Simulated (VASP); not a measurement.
# LuBRh3 (Pm-3m) in VASP: a series of runs, part 2 of 2

VASP 6.6.1. Earlier steps stand in the parts before.

## 3. Single point, r2SCAN

This run uses another cell than the first one, of 14.80 Å³/atom.

POSCAR reads:

```
LuBRh3
1.0
    4.1981283500      0.0000000000      0.0000000000
    0.0000000000      4.1981283500      0.0000000000
    0.0000000000      0.0000000000      4.1981283500
Lu B Rh
1 1 3
Direct
    0.0000000000      0.0000000000      0.0000000000
    0.5000000000      0.5000000000      0.5000000000
    0.0000000000      0.5000000000      0.5000000000
    0.5000000000      0.0000000000      0.5000000000
    0.5000000000      0.5000000000      0.0000000000
```

INCAR.step1 reads:

```
SYSTEM = LuBRh3
PREC = Accurate ; ENCUT = 520
ISMEAR = -1 ; SIGMA = 0.1
LREAL = .False. ; LASPH = .True.
NELM = 60 ; NBANDS = 44
GGA = PE ; ALGO = Normal
EDIFF = 1E-4 ; LWAVE = .True.
LCHARG = .False.
```

INCAR.step2 reads:

```
SYSTEM = LuBRh3
PREC = Accurate ; ENCUT = 520
EDIFF = 1E-6 ; ISMEAR = -1
SIGMA = 0.1 ; LREAL = .False.
LASPH = .True. ; NELM = 60
ALGO = Normal ; ISIF = 2
LWAVE = .False. ; LCHARG = .True.
METAGGA = R2SCAN ; LMIXTAU = .True.
LELF = .True. ; LVHAR = .True.
NBANDS = 44 ; ISTART = 1
```

KPOINTS reads:

```
regular mesh
0
Gamma
  8 8 8
  0 0 0
```

Potentials or basis: VASP PAW PBE potentials, release 64 (Lu, B, Rh_pv).

Command:

```bash
$ cat potpaw_PBE.64/Lu/POTCAR potpaw_PBE.64/B/POTCAR potpaw_PBE.64/Rh_pv/POTCAR > POTCAR
$ cp INCAR.step1 INCAR
$ mpirun -np 1 vasp_std > vasp.out
$ cp INCAR.step2 INCAR
$ mpirun -np 1 vasp_std > vasp.out
```

Wall time 3.2 min (1 thread of Intel Xeon Platinum 8488C (Sapphire Rapids), shared host); peak memory 0.26 GiB.

Results (log left out):

```yaml
Free_energy: -122.0892 eV
Pressure: -6.8 GPa
Band_gap_on_the_k_mesh: zero (an odd number of electrons rules out a gap without spin polarisation)
```

Levels at points of the mesh, in eV from the Fermi level:
| k point | band 32 | band 33 | band 34 | band 35 | band 36 | band 37 | band 38 | band 39 | band 40 | band 41 |
| --- | --- | --- | --- | --- | --- | --- | --- | --- | --- | --- |
| (0.00, 0.00, 0.00) | -1.35 | -0.70 | -0.70 | -0.70 | 0.27 | 0.31 | 0.31 | 0.31 | 4.13 | 4.13 |
| (0.50, 0.00, 0.00) | -1.57 | -1.41 | -1.22 | -1.22 | -0.74 | 0.31 | 2.07 | 2.07 | 3.63 | 4.23 |
| (0.50, 0.50, 0.00) | -2.24 | -2.19 | -1.41 | -1.12 | -0.89 | -0.54 | 1.54 | 1.54 | 3.65 | 3.65 |
| (0.50, 0.50, 0.50) | -1.31 | -1.31 | 0.13 | 0.13 | 0.13 | 1.20 | 1.20 | 1.20 | 2.44 | 2.44 |

Caveat: the cell stands under tension; the PAW data sets were made with another functional, which shifts forces and pressure a little; spin-orbit coupling is left out, which moves the levels of the heavy elements.

## 4. Single point, r2SCAN

This run uses another cell than the first one, of 15.08 Å³/atom.

Edit POSCAR of step 3 so:

```diff
@@ -2,5 +2,5 @@
 1.0
-    4.1981283500      0.0000000000      0.0000000000
-    0.0000000000      4.1981283500      0.0000000000
-    0.0000000000      0.0000000000      4.1981283500
+    4.2248687500      0.0000000000      0.0000000000
+    0.0000000000      4.2248687500      0.0000000000
+    0.0000000000      0.0000000000      4.2248687500
 Lu B Rh
```

INCAR.step1 reads:

```
ALGO     = Normal         # electronic algorithm
EDIFF    = 1E-4           # SCF threshold, eV
ENCUT    = 520            # plane-wave cutoff, eV
GGA      = PE             # functional
ISMEAR   = -1             # smearing method
LASPH    = T              # aspherical terms in the spheres
LCHARG   = F              # write CHGCAR
LREAL    = F              # projectors in reciprocal space
LWAVE    = T              # write WAVECAR
NBANDS   = 44             # bands
NELM     = 100            # most SCF steps
PREC     = Accurate       # precision mode
SIGMA    = 0.1            # smearing width, eV
```

INCAR.step2 reads:

```
ALGO     = Normal         # electronic algorithm
EDIFF    = 1E-6           # SCF threshold, eV
ENCUT    = 520            # plane-wave cutoff, eV
ISIF     = 2              # what is computed and relaxed
ISMEAR   = -1             # smearing method
ISTART   = 1            
LASPH    = T              # aspherical terms in the spheres
LCHARG   = T              # write CHGCAR
LELF     = T              # ELF
LMIXTAU  = T            
LREAL    = F              # projectors in reciprocal space
LVHAR    = T            
LWAVE    = F              # write WAVECAR
METAGGA  = R2SCAN         # meta-GGA
NBANDS   = 44             # bands
NELM     = 100            # most SCF steps
PREC     = Accurate       # precision mode
SIGMA    = 0.1            # smearing width, eV
```

KPOINTS reads:

```
k-points
0
Gamma
  8 8 8
```

Command:

```bash
$ cat potpaw_PBE.64/Lu/POTCAR potpaw_PBE.64/B/POTCAR potpaw_PBE.64/Rh_pv/POTCAR > POTCAR
$ cp INCAR.step1 INCAR
$ mpirun -np 1 vasp_std > vasp.out
$ cp INCAR.step2 INCAR
$ mpirun -np 1 vasp_std > vasp.out
```

It took 3.1 min on 1 thread of Intel Xeon Platinum 8488C (Sapphire Rapids), shared host; peak memory 0.27 GiB.

The run converged. Its results:

```
Free energy            : -122.0161 eV
Pressure               : -10.0 GPa
Band gap on the k mesh : zero (an odd number of electrons rules out a gap without spin polarisation)
```

Levels at points of the mesh, in eV from the Fermi level:
| k point | band 33 | band 34 | band 35 | band 36 | band 37 | band 38 | band 39 | band 40 |
| --- | --- | --- | --- | --- | --- | --- | --- | --- |
| (0.00, 0.00, 0.00) | -0.67 | -0.67 | -0.67 | 0.26 | 0.30 | 0.30 | 0.30 | 4.06 |
| (0.50, 0.00, 0.00) | -1.37 | -1.19 | -1.19 | -0.72 | 0.30 | 2.04 | 2.04 | 3.59 |
| (0.50, 0.50, 0.00) | -2.13 | -1.37 | -1.08 | -0.87 | -0.51 | 1.50 | 1.50 | 3.61 |
| (0.50, 0.50, 0.50) | -1.27 | 0.13 | 0.13 | 0.13 | 1.18 | 1.18 | 1.18 | 2.38 |

Caveat: the cell stands under tension; the PAW data sets were made with another functional, which shifts forces and pressure a little; spin-orbit coupling is left out, which moves the levels of the heavy elements.

## 5. Single point, r2SCAN

This run uses another cell than the first one, of 13.37 Å³/atom.

Edit POSCAR of step 4 so:

```diff
@@ -2,5 +2,5 @@
 1.0
-    4.2248687500      0.0000000000      0.0000000000
-    0.0000000000      4.2248687500      0.0000000000
-    0.0000000000      0.0000000000      4.2248687500
+    4.0590140100      0.0000000000      0.0000000000
+    0.0000000000      4.0590140100      0.0000000000
+    0.0000000000      0.0000000000      4.0590140100
 Lu B Rh
```

INCAR.step1 reads:

```
SYSTEM = LuBRh3
PREC     = Accurate       ! precision mode
ENCUT    = 520            ! plane-wave cutoff, eV
ISMEAR   = -1             ! smearing method
SIGMA    = 0.1            ! smearing width, eV
LREAL    = .FALSE.        ! projectors in reciprocal space
LASPH    = .TRUE.         ! aspherical terms in the spheres
NELM     = 80             ! most SCF steps
NBANDS   = 44             ! bands
GGA      = PE             ! functional
ALGO     = Normal         ! electronic algorithm
EDIFF    = 1E-4           ! SCF threshold, eV
LWAVE    = .TRUE.         ! write WAVECAR
LCHARG   = .FALSE.        ! write CHGCAR
```

INCAR.step2 reads:

```
SYSTEM = LuBRh3
PREC     = Accurate       ! precision mode
ENCUT    = 520            ! plane-wave cutoff, eV
EDIFF    = 1E-7           ! SCF threshold, eV
ISMEAR   = -1             ! smearing method
SIGMA    = 0.1            ! smearing width, eV
LREAL    = .FALSE.        ! projectors in reciprocal space
LASPH    = .TRUE.         ! aspherical terms in the spheres
NELM     = 80             ! most SCF steps
ALGO     = Normal         ! electronic algorithm
ISIF     = 2              ! what is computed and relaxed
LWAVE    = .FALSE.        ! write WAVECAR
LCHARG   = .TRUE.         ! write CHGCAR
METAGGA  = R2SCAN         ! meta-GGA
LMIXTAU  = .TRUE.       
LELF     = .TRUE.         ! ELF
LVHAR    = .TRUE.       
NBANDS   = 44             ! bands
ISTART   = 1
```

KPOINTS reads:

```
regular mesh
0
G
  8 8 8
  0 0 0
```

Potentials or basis: VASP PAW PBE potentials, release 64 (Lu, B, Rh_pv).

Command:

```bash
$ cat potpaw_PBE.64/Lu/POTCAR potpaw_PBE.64/B/POTCAR potpaw_PBE.64/Rh_pv/POTCAR > POTCAR
$ cp INCAR.step1 INCAR
$ mpirun -np 1 vasp_std > vasp.out
$ cp INCAR.step2 INCAR
$ mpirun -np 1 vasp_std > vasp.out
```

OUTCAR:

```text
SYSTEM = LuBRh3
   PREC = Accurate
   ENCUT = 520
   EDIFF = 1E-7
   ISMEAR = -1
   LREAL = .FALSE.
   LASPH = .TRUE.
   NELM = 80
   ISIF = 2
   METAGGA = R2SCAN
   ISTART = 1

 ion  position               nearest neighbor table
   1  0.000  0.000  0.000-   3 2.87   4 2.87   5 2.87   3 2.87   4 2.87   3 2.87   5 2.87   3 2.87
                             4 2.87   5 2.87   4 2.87   5 2.87
   2  0.500  0.500  0.500-   3 2.03   4 2.03   5 2.03   5 2.03   4 2.03   3 2.03
[... 1337 lines left out ...]
  -------------------------------------------------------------------------------------
  Total        6.4898226      6.4898226      6.4898226     -0.0000000      0.0000000      0.0000000
  in kB      155.4825859    155.4825859    155.4825859     -0.0000000      0.0000000      0.0000000
  external PRESSURE =     155.4825859 kB  Pullay stress =       0.0000000 kB

 VOLUME and BASIS-vectors are now :
 -----------------------------------------------------------------------------
  energy-cutoff  :      520.00
  volume of cell :       66.87
      direct lattice vectors                 reciprocal lattice vectors
     4.059014010  0.000000000  0.000000000     0.246365250  0.000000000  0.000000000
     0.000000000  4.059014010  0.000000000     0.000000000  0.246365250  0.000000000
     0.000000000  0.000000000  4.059014010     0.000000000  0.000000000  0.246365250

 POSITION                                       TOTAL-FORCE (eV/Angst)
 -----------------------------------------------------------------------------------
      0.00000      0.00000      0.00000         0.000000      0.000000      0.000000
      2.02951      2.02951      2.02951         0.000000      0.000000      0.000000
      0.00000      2.02951      2.02951         0.000000      0.000000      0.000000
      2.02951      0.00000      2.02951         0.000000      0.000000      0.000000
      2.02951      2.02951      0.00000         0.000000      0.000000      0.000000
 -----------------------------------------------------------------------------------
    total drift:                                0.000000      0.000000     -0.000000

  FREE ENERGIE OF THE ION-ELECTRON SYSTEM (eV)
  ---------------------------------------------------
  free  energy   TOTEN  =      -121.9289058829 eV

  energy  without entropy=     -121.8388938745  energy(sigma->0) =     -121.88389988
```

It took 3.3 min on 1 thread of Intel Xeon 6975P-C (Granite Rapids), shared host; peak memory 0.24 GiB.

Results:

* Free energy: -121.9289 eV
* Pressure: 15.5 GPa
* Band gap on the k mesh: zero (an odd number of electrons rules out a gap without spin polarisation)

Caveat: the cell stands under pressure; the PAW data sets were made with another functional, which shifts forces and pressure a little; spin-orbit coupling is left out, which moves the levels of the heavy elements.

## 6. Overview

```tsv
cell	gap on the mesh (eV)	pressure (GPa)
a = 4.171 Å, 5 atoms	none	-3.3
a = 4.198 Å, 5 atoms	none	-6.8
a = 4.225 Å, 5 atoms	none	-10.0
a = 4.059 Å, 5 atoms	none	15.5
```

Alike in all rows: task single point; level r2SCAN; potentials or basis VASP PAW PBE potentials, release 64 (Lu, B, Rh_pv); no spin polarisation; k mesh 8 × 8 × 8; cutoff (eV) 520; smearing fermi-dirac 0.1 eV.

Caveats: the PAW data sets were made with another functional, which shifts forces and pressure a little; spin-orbit coupling is left out, which moves the levels of the heavy elements; the cell stands under tension (at least some runs); the cell stands under pressure (at least some runs).

Total energies depend on the potentials used, so only differences within one code and one set of settings carry meaning.
